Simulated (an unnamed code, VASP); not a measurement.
# Cross-check of K3YCl6 (P2_1/c) between VASP and the unnamed code, part 2 of 2

Wanted: the spread between two codes on one cell, functional and k mesh. Of the first pair: The structure shown is the start of the unnamed-code relaxation below; VASP solves that cell, so the two are compared at the walk's first step.

VASP 6.6.1 and the unnamed code.

So far: Starting point; the unnamed code: relaxation, PBEsol.

## 3. VASP: single point, PBEsol, start cell, pair 1

Level of this step: PBEsol; plane waves and PAW (K_sv, Y_sv, Cl) (VASP).

The same cell, functional, mesh and smearing now go to VASP, with its own data sets.

Lines of VASP's logs that name or quote its potential files are left out.

Input file INCAR:

```
SYSTEM = K3YCl6
PREC = Accurate
ENCUT = 400
EDIFF = 1E-06
NELM = 120
ISMEAR = -1
SIGMA = 0.01
LREAL = Auto
ALGO = Normal
GGA = PS
NBANDS = 188
LASPH = .TRUE.
LORBIT = 11
LWAVE = .FALSE.
LCHARG = .FALSE.
ISIF = 2
GGA_COMPAT = .FALSE.
EFERMI = MIDGAP
KPAR = 4
```

Input file POSCAR:

```
K3YCl6
1.0
   13.0472170000      0.0000000000      0.0000000000
    0.0000000000      7.7415550000      0.0000000000
   -4.0807400000      0.0000000000     11.8203960000
K Y Cl
12 4 24
Direct
    0.6858631700      0.5630237724      0.7347343524
    0.3141368300      0.4369762276      0.2652656476
    0.3141368300      0.0630237724      0.7652656476
    0.6858631700      0.9369762276      0.2347343524
    0.9000614165      0.0359915418      0.6415041425
    0.0999385835      0.9640084582      0.3584958575
    0.0999385835      0.5359915418      0.8584958575
    0.9000614165      0.4640084582      0.1415041425
    0.6787097830      0.0722287060      0.8885618342
    0.3212902170      0.9277712940      0.1114381658
    0.3212902170      0.5722287060      0.6114381658
    0.6787097830      0.4277712940      0.3885618341
    0.5000000000      1.0000000000      0.5000000000
    0.5000000000      0.5000000000      1.0000000000
    0.0000000000      1.0000000000      1.0000000000
    0.0000000000      0.5000000000      0.5000000000
    0.8839198558      0.5040114034      0.6343866356
    0.1160801442      0.4959885966      0.3656133643
    0.1160801442      0.0040114034      0.8656133644
    0.8839198558      0.9959885966      0.1343866356
    0.6548804404      0.7143260301      0.9965634823
    0.3451195596      0.2856739699      0.0034365177
    0.3451195596      0.2143260301      0.5034365177
    0.6548804403      0.7856739699      0.4965634823
    0.6574107076      0.2138193167      0.6088119214
    0.3425892924      0.7861806833      0.3911880786
    0.3425892924      0.7138193167      0.8911880786
    0.6574107076      0.2861806833      0.1088119214
    0.4998707190      0.3603953921      0.8054259138
    0.5001292810      0.6396046079      0.1945740862
    0.5001292810      0.8603953921      0.6945740862
    0.4998707190      0.1396046079      0.3054259138
    0.8533432536      0.8324795535      0.8401058645
    0.1466567464      0.1675204465      0.1598941355
    0.1466567464      0.3324795535      0.6598941355
    0.8533432536      0.6675204465      0.3401058645
    0.8986410554      0.2930705459      0.9103549492
    0.1013589446      0.7069294541      0.0896450508
    0.1013589446      0.7930705459      0.5896450508
    0.8986410554      0.2069294541      0.4103549492
```

Input file KPOINTS:

```
Automatic mesh
0
Gamma
3 4 3
0 0 0
```

Potentials, in the order of the species: K_sv, Y_sv and Cl (PBE family, release 64).

Launch:

```
$ mpirun -np 4 vasp_std
```

Numbers of over 12 decimals in the logs are rounded to 6 here.

Log:

```text
[banner, memory and clock lines left out]
running    4 mpi-ranks, on    1 nodes
[...]
|                                                                             |
|               ----> ADVICE to this user running VASP <----                  |
|                                                                             |
|     You enforced a specific xc type in the INCAR file but a different       |
|     [... a line on the potential file left out ...]
|     I HOPE YOU KNOW WHAT YOU ARE DOING!                                     |
|                                                                             |

 LDA part: xc-table for (Slater+PW92), standard interpolation
 POSCAR, INCAR and KPOINTS ok, starting setup
[...]
entering main loop
       N       E                     dE             d eps       ncg     rms          rms(c)
DAV:   1     0.240913340982E+04    0.24091E+04   -0.12751E+05  5640   0.125E+03
DAV:   2     0.678560347272E+02   -0.23413E+04   -0.22760E+04  7092   0.345E+02
DAV:   3    -0.169699788126E+03   -0.23756E+03   -0.23652E+03  6976   0.103E+02
DAV:   4    -0.180536764772E+03   -0.10837E+02   -0.10815E+02  7984   0.228E+01
[...]
DAV:  15    -0.173874422028E+03   -0.25257E-04   -0.24584E-05  5768   0.101E-02    0.597E-03
DAV:  16    -0.173874425746E+03   -0.37171E-05   -0.62158E-06  5608   0.478E-03    0.363E-03
DAV:  17    -0.173874426026E+03   -0.28037E-06   -0.64799E-07  3728   0.202E-03
   1 F= -.17387443E+03 E0= -.17387443E+03  d E =0.000000E+00
```

Hardware: 4 MPI ranks of Intel Xeon Platinum 8488C (Sapphire Rapids), shared host.

Parts of OUTCAR (step 3):

```text
  Total       -5.3047906     -5.0104064     -5.0318644      0.0000000      0.0000000      0.0702057
  in kB       -7.1187003     -6.7236551     -6.7524503      0.0000000      0.0000000      0.0942118
  external PRESSURE =      -6.8649352 kB  Pullay stress =       0.0000000 kB

 POSITION                                       TOTAL-FORCE (eV/Angst)
 -----------------------------------------------------------------------------------
      5.95035      4.35868      8.68485        -0.003135      0.018470     -0.005888
      3.01613      3.38288      3.13554         0.003135     -0.018470      0.005888
      0.97576      0.48790      9.04574         0.003135      0.018470      0.005888
      7.99072      7.25365      2.77465        -0.003135     -0.018470     -0.005888
      9.12548      0.27863      7.58283        -0.002054     -0.002321      0.006622
     -0.15901      7.46292      4.23756         0.002054      0.002321     -0.006622
     -2.19938      4.14941     10.14776         0.002054     -0.002321     -0.006622
     11.16585      3.59215      1.67263        -0.002054      0.002321      0.006622
      5.22928      0.55916     10.50315         0.012118     -0.010324      0.010859
      3.73719      7.18239      1.31724        -0.012118      0.010324     -0.010859
      1.69682      4.42994      7.22744        -0.012118     -0.010324     -0.010859
      7.26965      3.31161      4.59295         0.012118      0.010324      0.010859
      4.48324      0.00000      5.91020        -0.000000      0.000000      0.000000
      6.52361      3.87078      0.00000        -0.000000      0.000000      0.000000
[...]
-----------------------------------------------------------------------------------
    total drift:                                0.000001      0.000000      0.000002

  FREE ENERGIE OF THE ION-ELECTRON SYSTEM (eV)
  ---------------------------------------------------
  free  energy   TOTEN  =      -173.8744260260 eV

  energy  without entropy=     -173.8744260260  energy(sigma->0) =     -173.87442603

[... 3 further parts left out ...]
[key lines of the parts left out:]
E-fermi :   1.3771
```

The run ends at a pressure of -0.69 GPa, with forces up to 0.17 eV/Å.

## 4. Side by side

Known differences besides the potentials themselves: the cutoff is 420 eV in the unnamed code and 400 eV in VASP (PREC = Accurate, projectors in real space); the unnamed code makes its cores anew for this functional, VASP keeps those of its PBE data sets. Total energies have different zeros and are not compared.

Forces on 10 of the 40 atoms, those with the largest forces and the largest differences (eV/Å; atoms numbered as in POSCAR):

```csv
atom,"unnamed code x, y, z","VASP x, y, z"
Cl18,"-0.104, 0.008, 0.073","-0.106, 0.007, 0.075"
Cl19,"-0.104, -0.008, 0.073","-0.106, -0.007, 0.075"
Cl20,"0.104, 0.008, -0.073","0.106, 0.007, -0.075"
Cl34,"-0.043, -0.082, -0.081","-0.049, -0.082, -0.087"
Cl35,"-0.043, 0.082, -0.081","-0.049, 0.082, -0.087"
Cl36,"0.043, -0.082, 0.081","0.049, -0.082, 0.087"
Cl37,"0.042, -0.141, 0.087","0.046, -0.142, 0.084"
Cl38,"-0.042, 0.141, -0.087","-0.046, 0.142, -0.084"
Cl39,"-0.042, -0.141, -0.087","-0.046, -0.142, -0.084"
Cl40,"0.042, 0.141, 0.087","0.046, 0.142, 0.084"
```

The forces differ by 2.6 meV/Å r.m.s., which is 4.2 % of the r.m.s. force of 0.060 eV/Å (both taken over all components).

## 5. The unnamed code: relaxation, PBEsol

This run makes the geometry at which the two programs are then compared. The cell compared in this pair holds 1173.00 Å³, against 1193.93 Å³ for the pair before.

The structure compared here is the end of the unnamed-code relaxation.

This is the run of step 2 again, met here at its other cell.

## 6. VASP: single point, PBEsol, relaxed cell, pair 2

The same cell, functional, mesh and smearing now go to VASP, with its own data sets.

INCAR: that of step 3 with these lines changed.

```diff
@@ -2,3 +2,3 @@
 PREC = Accurate
-ENCUT = 400
+ENCUT = 500
 EDIFF = 1E-06
```

Input file POSCAR:

```
K3YCl6
1.0
   12.9672381546      0.0000000000     -0.1433739749
    0.0000000000      7.7168482263      0.0000000000
   -4.1856180279      0.0000000000     11.7685548321
K Y Cl
12 4 24
Direct
    0.6883866214      0.5527795414      0.7318124419
    0.3116133786      0.4472204586      0.2681875581
    0.3116133786      0.0527795414      0.7681875581
    0.6883866214      0.9472204586      0.2318124419
    0.8900287403      0.9530651763      0.6276305471
    0.1099712597      0.0469348237      0.3723694529
    0.1099712597      0.4530651763      0.8723694529
    0.8900287403      0.5469348237      0.1276305471
    0.6764040448      0.0807361581      0.8911424715
    0.3235959552      0.9192638419      0.1088575285
    0.3235959552      0.5807361581      0.6088575285
    0.6764040448      0.4192638419      0.3911424715
    0.5000000000      0.0000000000      0.5000000000
    0.5000000000      0.5000000000      0.0000000000
    0.0000000000      0.0000000000      0.0000000000
    0.0000000000      0.5000000000      0.5000000000
    0.9008184957      0.5352950143      0.6475449406
    0.0991815043      0.4647049857      0.3524550594
    0.0991815043      0.0352950143      0.8524550594
    0.9008184957      0.9647049857      0.1475449406
    0.6453520529      0.7349573874      0.0021557649
    0.3546479471      0.2650426126      0.9978442351
    0.3546479471      0.2349573874      0.4978442351
    0.6453520529      0.7650426126      0.5021557649
    0.6666258039      0.2017406238      0.6080555414
    0.3333741961      0.7982593762      0.3919444586
    0.3333741961      0.7017406238      0.8919444586
    0.6666258039      0.2982593762      0.1080555414
    0.5027207983      0.3719703241      0.8049743662
    0.4972792017      0.6280296759      0.1950256338
    0.4972792017      0.8719703241      0.6950256338
    0.5027207983      0.1280296759      0.3049743662
    0.8424828036      0.8347810473      0.8479290145
    0.1575171964      0.1652189527      0.1520709855
    0.1575171964      0.3347810473      0.6520709855
    0.8424828036      0.6652189527      0.3479290145
    0.8929560879      0.2949751630      0.9283409841
    0.1070439121      0.7050248370      0.0716590159
    0.1070439121      0.7949751630      0.5716590159
    0.8929560879      0.2050248370      0.4283409841
```

KPOINTS is that of step 3.

Launch:

```
$ mpirun -np 4 vasp_std
```

Log:

```text
[banner, memory and clock lines left out]
running    4 mpi-ranks, on    1 nodes
[...]
[... a notice as in an earlier step ...]

 LDA part: xc-table for (Slater+PW92), standard interpolation
 POSCAR, INCAR and KPOINTS ok, starting setup
[...]
entering main loop
       N       E                     dE             d eps       ncg     rms          rms(c)
DAV:   1     0.266413028980E+04    0.26641E+04   -0.14317E+05  5640   0.148E+03
DAV:   2     0.100589426674E+03   -0.25635E+04   -0.24910E+04  7144   0.380E+02
DAV:   3    -0.168548305751E+03   -0.26914E+03   -0.26805E+03  7040   0.113E+02
DAV:   4    -0.180305833132E+03   -0.11758E+02   -0.11735E+02  7792   0.246E+01
[...]
DAV:  15    -0.174043010963E+03   -0.17521E-04   -0.23419E-05  6200   0.113E-02    0.602E-03
DAV:  16    -0.174043013420E+03   -0.24569E-05   -0.66598E-06  5600   0.631E-03    0.367E-03
DAV:  17    -0.174043013390E+03    0.30130E-07   -0.11021E-06  3720   0.267E-03
   1 F= -.17404301E+03 E0= -.17404301E+03  d E =0.000000E+00
```

From OUTCAR (step 6):

```text
  Total       -0.1319888     -0.0519426     -0.1675848      0.0000000      0.0000000     -0.0001644
  in kB       -0.1802803     -0.0709471     -0.2289001      0.0000000      0.0000000     -0.0002246
  external PRESSURE =      -0.1600425 kB  Pullay stress =       0.0000000 kB

 POSITION                                       TOTAL-FORCE (eV/Angst)
 -----------------------------------------------------------------------------------
      5.86339      4.26572      8.51368        -0.004214     -0.001945      0.001142
      2.91823      3.45113      3.11150         0.004214      0.001945     -0.001142
      0.82543      0.40729      8.99578         0.004214     -0.001945     -0.001142
      7.95619      7.30956      2.62940        -0.004214      0.001945      0.001142
      8.91419      7.35466      7.25870         0.000327      0.002452     -0.002076
     -0.13257      0.36219      4.36648        -0.000327     -0.002452      0.002076
     -2.22538      3.49624     10.25076        -0.000327      0.002452      0.002076
     11.00700      4.22061      1.37442         0.000327     -0.002452     -0.002076
      5.04111      0.62303     10.39048        -0.000283      0.003334      0.000872
      3.74051      7.09382      1.23470         0.000283     -0.003334     -0.000872
      1.64770      4.48145      7.11898         0.000283      0.003334     -0.000872
      7.13392      3.23540      4.50620        -0.000283     -0.003334      0.000872
      4.39081      0.00000      5.81259         0.000000      0.000000     -0.000000
      6.48362      3.85842     -0.07169         0.000000      0.000000     -0.000000
[...]
-----------------------------------------------------------------------------------
    total drift:                               -0.000000      0.000000      0.000000

  FREE ENERGIE OF THE ION-ELECTRON SYSTEM (eV)
  ---------------------------------------------------
  free  energy   TOTEN  =      -174.0430133902 eV

  energy  without entropy=     -174.0430133902  energy(sigma->0) =     -174.04301339

[... 1 part as in an earlier step ...]

[... 2 further parts left out ...]
[key lines of the parts left out:]
E-fermi :   1.4282
```

The run ends at a pressure of -0.02 GPa, with forces up to 0.011 eV/Å.

## 7. Differences

What differs besides the data sets and the points named for the pairs above, as far as they apply: the cutoff is 420 eV in the unnamed code and 500 eV in VASP (PREC = Accurate, projectors in real space); the unnamed code's pressure holds a Pulay correction, VASP's none. Total energies have different zeros and are not compared.

The two programs side by side:

```csv
quantity,unnamed code,VASP,difference
pressure (GPa),0.00,-0.02,+0.02
gap on the k mesh (eV),5.187,5.195,-0.008
```

The largest component of a force difference here is 8 meV/Å. A gap on the mesh is an upper bound, since the band edges may lie between its points.

## 8. Summary of results

```
r.m.s. force difference (single point, PBEsol, start cell, pair 1)           : 2.6 meV/Å
difference in gap on the k mesh (single point, PBEsol, relaxed cell, pair 2) : -0.0080 eV
```

What this shows: The r.m.s. force difference is 2.6 meV/Å (single point, PBEsol, start cell, pair 1), within the 12 meV/Å picked in this series as the mark of a large difference. Such differences can come from data sets, numerical settings and the points named under the comparisons, not from the functional's error against experiment.

[Lines on the potential files, build, host, timing and source positions are cut from VASP's logs without a mark.]

[Logs are printed without paths, hosts, clocks, repeated set-up lines and the standing remarks that a program may print on its own settings, such as how far it seeks lower states.]

[Hosts, paths, dates, database ids (printed as entryN), source tags and the programs' standing remarks are cut or masked in the printed files.]

[VASP runs that did not converge can be left out without a line of their own.]
